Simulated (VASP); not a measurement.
# SrIr2 (Fd-3m) in VASP: further runs

SrIr2 is run at these levels: r2SCAN; tasks: single point.

Everything below comes from runs of VASP 6.6.1. Logs are shortened: lines on timing, memory, paths and dates and some standing lists are left out, and cuts for length are marked.

## Step 1: The cell of the first run

It takes space group Fd-3m (No. 227, cubic). The conventional cell has a = 7.700 Å, b = 7.700 Å, c = 7.700 Å, α = 90.00°, β = 90.00°, γ = 90.00°. Sr (site symmetry -43m) has 12 Ir at 3.19 Å and 4 Sr at 3.33 Å within 4.2 Å. Within 3.6 Å of Ir (site symmetry -3m) lie 6 Ir at 2.72 Å and 6 Sr at 3.19 Å.

## Step 2: Single point, r2SCAN

The input, POSCAR:

```
SrIr2
1.0
    0.0000000000      3.8500000000      3.8500000000
    3.8500000000      0.0000000000      3.8500000000
    3.8500000000      3.8500000000      0.0000000000
Sr Ir
2 4
Direct
    0.0000000000      0.0000000000      0.0000000000
    0.2500000000      0.2500000000      0.2500000000
    0.6250000000      0.6250000000      0.6250000000
    0.1250000000      0.6250000000      0.6250000000
    0.6250000000      0.6250000000      0.1250000000
    0.6250000000      0.1250000000      0.6250000000
```

The input, INCAR.step1:

```
PREC = Accurate
ENCUT = 520
ISMEAR = 1
SIGMA = 0.5
LREAL = F
LASPH = T
NELM = 100
NBANDS = 37
GGA = PE
ALGO = Normal
EDIFF = 1E-4
LWAVE = T
LCHARG = F
```

The input, INCAR.step2:

```
PREC = Accurate
ENCUT = 520
EDIFF = 1E-7
ISMEAR = 1
SIGMA = 0.5
LREAL = F
LASPH = T
NELM = 100
ALGO = Normal
ISIF = 2
LWAVE = F
LCHARG = T
METAGGA = R2SCAN
LMIXTAU = T
LELF = T
LVHAR = T
NBANDS = 37
ISTART = 1
```

The input, KPOINTS:

```
Automatic mesh
0
Gamma
  5 5 5
```

Potentials or basis: VASP PAW PBE potentials, release 64 (Sr_sv, Ir).

Launch:

```sh
$ cat potpaw_PBE.64/Sr_sv/POTCAR potpaw_PBE.64/Ir/POTCAR > POTCAR
$ cp INCAR.step1 INCAR
$ mpirun -np 1 vasp_std > vasp.out
$ cp INCAR.step2 INCAR
$ mpirun -np 1 vasp_std > vasp.out
```

OUTCAR:

```text
PREC = Accurate
   ENCUT = 520
   EDIFF = 1E-7
   ISMEAR = 1
   LREAL = F
   LASPH = T
   NELM = 100
   ISIF = 2
   METAGGA = R2SCAN
   ISTART = 1

 ion  position               nearest neighbor table
   1  0.000  0.000  0.000-   3 3.19   5 3.19   6 3.19   3 3.19   4 3.19   5 3.19   3 3.19   4 3.19
                             6 3.19   4 3.19   5 3.19   6 3.19   2 3.33   2 3.33   2 3.33   2 3.33
   2  0.250  0.250  0.250-   4 3.19   5 3.19   6 3.19   3 3.19   4 3.19   6 3.19   3 3.19   4 3.19
                             5 3.19   3 3.19   5 3.19   6 3.19   1 3.33   1 3.33   1 3.33   1 3.33
   3  0.625  0.625  0.625-   4 2.72   5 2.72   6 2.72   5 2.72   6 2.72   4 2.72   1 3.19   2 3.19
                             1 3.19   2 3.19   1 3.19   2 3.19
   4  0.125  0.625  0.625-   3 2.72   5 2.72   6 2.72   3 2.72   5 2.72   6 2.72   2 3.19   1 3.19
                             1 3.19   2 3.19   2 3.19   1 3.19
   5  0.625  0.625  0.125-   3 2.72   3 2.72   4 2.72   6 2.72   6 2.72   4 2.72   1 3.19   2 3.19
                             1 3.19   2 3.19   1 3.19   2 3.19
   6  0.625  0.125  0.625-   3 2.72   5 2.72   3 2.72   4 2.72   5 2.72   4 2.72   2 3.19   1 3.19
                             2 3.19   2 3.19   1 3.19   1 3.19

  LATTYP: Found a face centered cubic cell.
 ALAT       =     7.7000000000

  Lattice vectors:

 A1 = (   0.0000000000,   3.8500000000,   3.8500000000)
 A2 = (   3.8500000000,   0.0000000000,   3.8500000000)
 A3 = (   3.8500000000,   3.8500000000,   0.0000000000)

Analysis of symmetry for initial positions (statically):
=====================================================================
 Subroutine PRICEL returns:
 Original cell was already a primitive cell.

 Routine SETGRP: Setting up the symmetry group for a
 face centered cubic supercell.

 Subroutine GETGRP returns: Found 48 space group operations
 (whereof 24 operations were pure point group operations)
 out of a pool of 48 trial point group operations.

The static configuration has the point symmetry T_d .
 The point group associated with its full space group is O_h .

Analysis of symmetry for dynamics (positions and initial velocities):
=====================================================================
 Subroutine PRICEL returns:
 Original cell was already a primitive cell.

 Routine SETGRP: Setting up the symmetry group for a
 face centered cubic supercell.

 Subroutine GETGRP returns: Found 48 space group operations
 (whereof 24 operations were pure point group operations)
 out of a pool of 48 trial point group operations.

The dynamic configuration has the point symmetry T_d .
[... 98 lines left out ...]
   NFREE  =      0    steps in history (QN), initial steepest desc. (CG)
   ISIF   =      2    stress and relaxation
   ISYM   =      2    0-nonsym 1-usesym 2-fastsym
   POTIM  = 0.5000    time-step for ionic-motion
   TEBEG  =    0.0;   TEEND  =   0.0 temperature during run
   PSTRESS=    0.0 pullay stress
   NELECT =      56.0000    total number of electrons
   NUPDOWN=      -1.0000    fix difference up-down
   EMIN   =  10.00;   EMAX   =-10.00  energy-range for DOS
   EFERMI =   0.00;   METHOD = LEGACY
   ISMEAR =     1;   SIGMA  =   0.50  broadening in eV -4-tet -1-fermi 0-gaus
   EFERMI_NEDOS =   21; number of points for ismear=-14 and -15
   IALGO  =     38    algorithm
   IMIX   =      4    mixing-type and parameters
     AMIX     =   0.40;   BMIX     =  1.00
     AMIX_MAG =   1.60;   BMIX_MAG =  1.00
  volume/ion in A,a.u.               =      19.02       128.37
  Fermi-wavevector in a.u.,A,eV,Ry     =   1.291220  2.440051 22.684287  1.667248
  Thomas-Fermi vector in A             =   2.423003
   LORBIT       =      0    0 simple, 1 ext, 2 COOP (PROOUT), +10 PAW based schemes
   METAGGA = R2SCAN    functional components
   LHFCALC =     F    Hartree Fock is set to
   AEXX    =    0.0000 exact exchange contribution
   IVDW    =     0    specifies the selected vdW correction
   LEPSILON=     F    determine dielectric tensor
   LRPA    =     F    only Hartree local field effects (RPA)
 non-spin polarized calculation
 Methfessel and Paxton  Order N= 1 SIGMA  =   0.50
  energy-cutoff  :      520.00
  volume of cell :      114.13
 maximum number of plane-waves:      3119
   NGX = 21   NGY = 21   NGZ = 21

 number of electron      56.0000000 magnetization

 Free energy of the ion-electron system (eV)
  ---------------------------------------------------
  ext. energy  EPLUGINS =         0.00000000
  ---------------------------------------------------
  free energy    TOTEN  =      -241.69825918 eV

  energy without entropy =     -241.70911537  energy(sigma->0) =     -241.70187791

 E-fermi :   5.9447     XC(G=0): -12.7318

 val. band max:        5.9006440080   @ k =  -0.4000   0.4000   0.0000
 cond. band min:       5.9929907148   @ k =   0.4000   0.0000   0.0000
 fundamental gap:      0.0923467068
 Fermi energy:         5.9447273668

 k-point     1 :       0.0000    0.0000    0.0000
  band No.  band energies     occupation
      1     -29.6039      2.00000
      2     -29.3955      2.00000
      3     -11.3606      2.00000
      4     -11.3606      2.00000
      5     -11.3606      2.00000
      6     -10.8393      2.00000
[... 389 lines left out ...]
     36      10.5046     -0.00000
     37      11.1762     -0.00000

------------------------ aborting loop because EDIFF is reached ----------------------------------------

  FORCE on cell =-STRESS in cart. coord.  units (eV):
  Direction    XX          YY          ZZ          XY          YZ          ZX
  --------------------------------------------------------------------------------------
  -------------------------------------------------------------------------------------
  Total        0.4561112      0.4561112      0.4561112     -0.0000000     -0.0000000      0.0000000
  in kB        6.4027886      6.4027886      6.4027886     -0.0000000     -0.0000000      0.0000000
  external PRESSURE =       6.4027886 kB  Pullay stress =       0.0000000 kB

 VOLUME and BASIS-vectors are now :
 -----------------------------------------------------------------------------
  energy-cutoff  :      520.00
  volume of cell :      114.13
      direct lattice vectors                 reciprocal lattice vectors
     0.000000000  3.850000000  3.850000000    -0.129870130  0.129870130  0.129870130
     3.850000000  0.000000000  3.850000000     0.129870130 -0.129870130  0.129870130
     3.850000000  3.850000000  0.000000000     0.129870130  0.129870130 -0.129870130

 POSITION                                       TOTAL-FORCE (eV/Angst)
 -----------------------------------------------------------------------------------
      0.00000      0.00000      0.00000        -0.000000     -0.000000      0.000000
      1.92500      1.92500      1.92500        -0.000000      0.000000      0.000000
      4.81250      4.81250      4.81250         0.000000      0.000000     -0.000000
      4.81250      2.88750      2.88750         0.000000      0.000000     -0.000000
      2.88750      2.88750      4.81250         0.000000      0.000000     -0.000000
      2.88750      4.81250      2.88750         0.000000      0.000000     -0.000000
 -----------------------------------------------------------------------------------
    total drift:                                0.000000      0.000000      0.000000

  FREE ENERGIE OF THE ION-ELECTRON SYSTEM (eV)
  ---------------------------------------------------
  free  energy   TOTEN  =      -241.6982591792 eV

  energy  without entropy=     -241.7091153685  energy(sigma->0) =     -241.70187791
```

It took 4.7 min on 1 thread of Intel Xeon 8259CL, shared host; peak memory 0.28 GiB.

Results:

```
Free energy            : -241.6983 eV
Pressure               : 0.6 GPa
Band gap on the k mesh : zero (bands 28 and 29 overlap by 1.24 eV)
```

Caveat: so wide a smearing shifts energies and pressures; the PAW data sets were made with another functional, which shifts forces and pressure a little; spin-orbit coupling is left out, which moves the levels of the heavy elements.

## Step 3: Single point, r2SCAN

POSCAR is that of step 2.

The input, INCAR.step1:

```
PREC = Accurate
ENCUT = 520
ISMEAR = 1
SIGMA = 0.3
LREAL = False
LASPH = True
NELM = 60
NBANDS = 37
GGA = PE
ALGO = Normal
EDIFF = 1E-4
LWAVE = True
LCHARG = False
```

The input, INCAR.step2:

```
PREC = Accurate
ENCUT = 520
EDIFF = 1E-6
ISMEAR = 1
SIGMA = 0.3
LREAL = False
LASPH = True
NELM = 60
ALGO = Normal
ISIF = 2
LWAVE = False
LCHARG = False
METAGGA = R2SCAN
LMIXTAU = True
NBANDS = 37
ISTART = 1
```

KPOINTS is that of step 2.

Potentials or basis: VASP PAW PBE potentials, release 64 (Sr_sv, Ir).

Launch:

```sh
$ cat potpaw_PBE.64/Sr_sv/POTCAR potpaw_PBE.64/Ir/POTCAR > POTCAR
$ cp INCAR.step1 INCAR
$ mpirun -np 1 vasp_std > vasp.out
$ cp INCAR.step2 INCAR
$ mpirun -np 1 vasp_std > vasp.out
```

OUTCAR:

```text
PREC = Accurate
   ENCUT = 520
   EDIFF = 1E-6
   ISMEAR = 1
   LREAL = False
   LASPH = True
   NELM = 60
   ISIF = 2
   METAGGA = R2SCAN
   ISTART = 1

 ion  position               nearest neighbor table
   1  0.000  0.000  0.000-   3 3.19   5 3.19   6 3.19   3 3.19   4 3.19   5 3.19   3 3.19   4 3.19
                             6 3.19   4 3.19   5 3.19   6 3.19   2 3.33   2 3.33   2 3.33   2 3.33
   2  0.250  0.250  0.250-   4 3.19   5 3.19   6 3.19   3 3.19   4 3.19   6 3.19   3 3.19   4 3.19
                             5 3.19   3 3.19   5 3.19   6 3.19   1 3.33   1 3.33   1 3.33   1 3.33
   3  0.625  0.625  0.625-   4 2.72   5 2.72   6 2.72   5 2.72   6 2.72   4 2.72   1 3.19   2 3.19
                             1 3.19   2 3.19   1 3.19   2 3.19
   4  0.125  0.625  0.625-   3 2.72   5 2.72   6 2.72   3 2.72   5 2.72   6 2.72   2 3.19   1 3.19
                             1 3.19   2 3.19   2 3.19   1 3.19
   5  0.625  0.625  0.125-   3 2.72   3 2.72   4 2.72   6 2.72   6 2.72   4 2.72   1 3.19   2 3.19
                             1 3.19   2 3.19   1 3.19   2 3.19
   6  0.625  0.125  0.625-   3 2.72   5 2.72   3 2.72   4 2.72   5 2.72   4 2.72   2 3.19   1 3.19
                             2 3.19   2 3.19   1 3.19   1 3.19

  LATTYP: Found a face centered cubic cell.
 ALAT       =     7.7000000000

  Lattice vectors:

[... 179 lines left out ...]

 k-point     1 :       0.0000    0.0000    0.0000
  band No.  band energies     occupation
      1     -29.6051      2.00000
      2     -29.3967      2.00000
      3     -11.3617      2.00000
      4     -11.3617      2.00000
      5     -11.3617      2.00000
      6     -10.8404      2.00000
[... 389 lines left out ...]
     36      10.5044     -0.00000
     37      11.1761     -0.00000

------------------------ aborting loop because EDIFF is reached ----------------------------------------

  FORCE on cell =-STRESS in cart. coord.  units (eV):
  Direction    XX          YY          ZZ          XY          YZ          ZX
  --------------------------------------------------------------------------------------
  -------------------------------------------------------------------------------------
  Total        0.4825698      0.4825698      0.4825698      0.0000000     -0.0000000     -0.0000000
  in kB        6.7742076      6.7742076      6.7742076      0.0000000     -0.0000000     -0.0000000
  external PRESSURE =       6.7742076 kB  Pullay stress =       0.0000000 kB

 VOLUME and BASIS-vectors are now :
 -----------------------------------------------------------------------------
  energy-cutoff  :      520.00
  volume of cell :      114.13
      direct lattice vectors                 reciprocal lattice vectors
     0.000000000  3.850000000  3.850000000    -0.129870130  0.129870130  0.129870130
     3.850000000  0.000000000  3.850000000     0.129870130 -0.129870130  0.129870130
     3.850000000  3.850000000  0.000000000     0.129870130  0.129870130 -0.129870130

 POSITION                                       TOTAL-FORCE (eV/Angst)
 -----------------------------------------------------------------------------------
      0.00000      0.00000      0.00000         0.000000     -0.000000      0.000000
      1.92500      1.92500      1.92500        -0.000000      0.000000     -0.000000
      4.81250      4.81250      4.81250         0.000000     -0.000000      0.000000
      4.81250      2.88750      2.88750         0.000000     -0.000000      0.000000
      2.88750      2.88750      4.81250         0.000000     -0.000000      0.000000
      2.88750      4.81250      2.88750         0.000000     -0.000000      0.000000
 -----------------------------------------------------------------------------------
    total drift:                                0.000000      0.000000      0.000000

  FREE ENERGIE OF THE ION-ELECTRON SYSTEM (eV)
  ---------------------------------------------------
  free  energy   TOTEN  =      -241.6997476738 eV

  energy  without entropy=     -241.6915188703  energy(sigma->0) =     -241.69700474
```

Run time: 5 min. Hardware: 1 thread of Intel Xeon 8259CL, shared host; peak memory 0.28 GiB.

Results:

| Quantity | Value |
| --- | --- |
| Free energy | -241.6997 eV |
| Pressure | 0.7 GPa |
| Band gap on the k mesh | zero (bands 28 and 29 overlap by 1.24 eV) |

Caveat: so wide a smearing shifts energies and pressures; the PAW data sets were made with another functional, which shifts forces and pressure a little; spin-orbit coupling is left out, which moves the levels of the heavy elements.
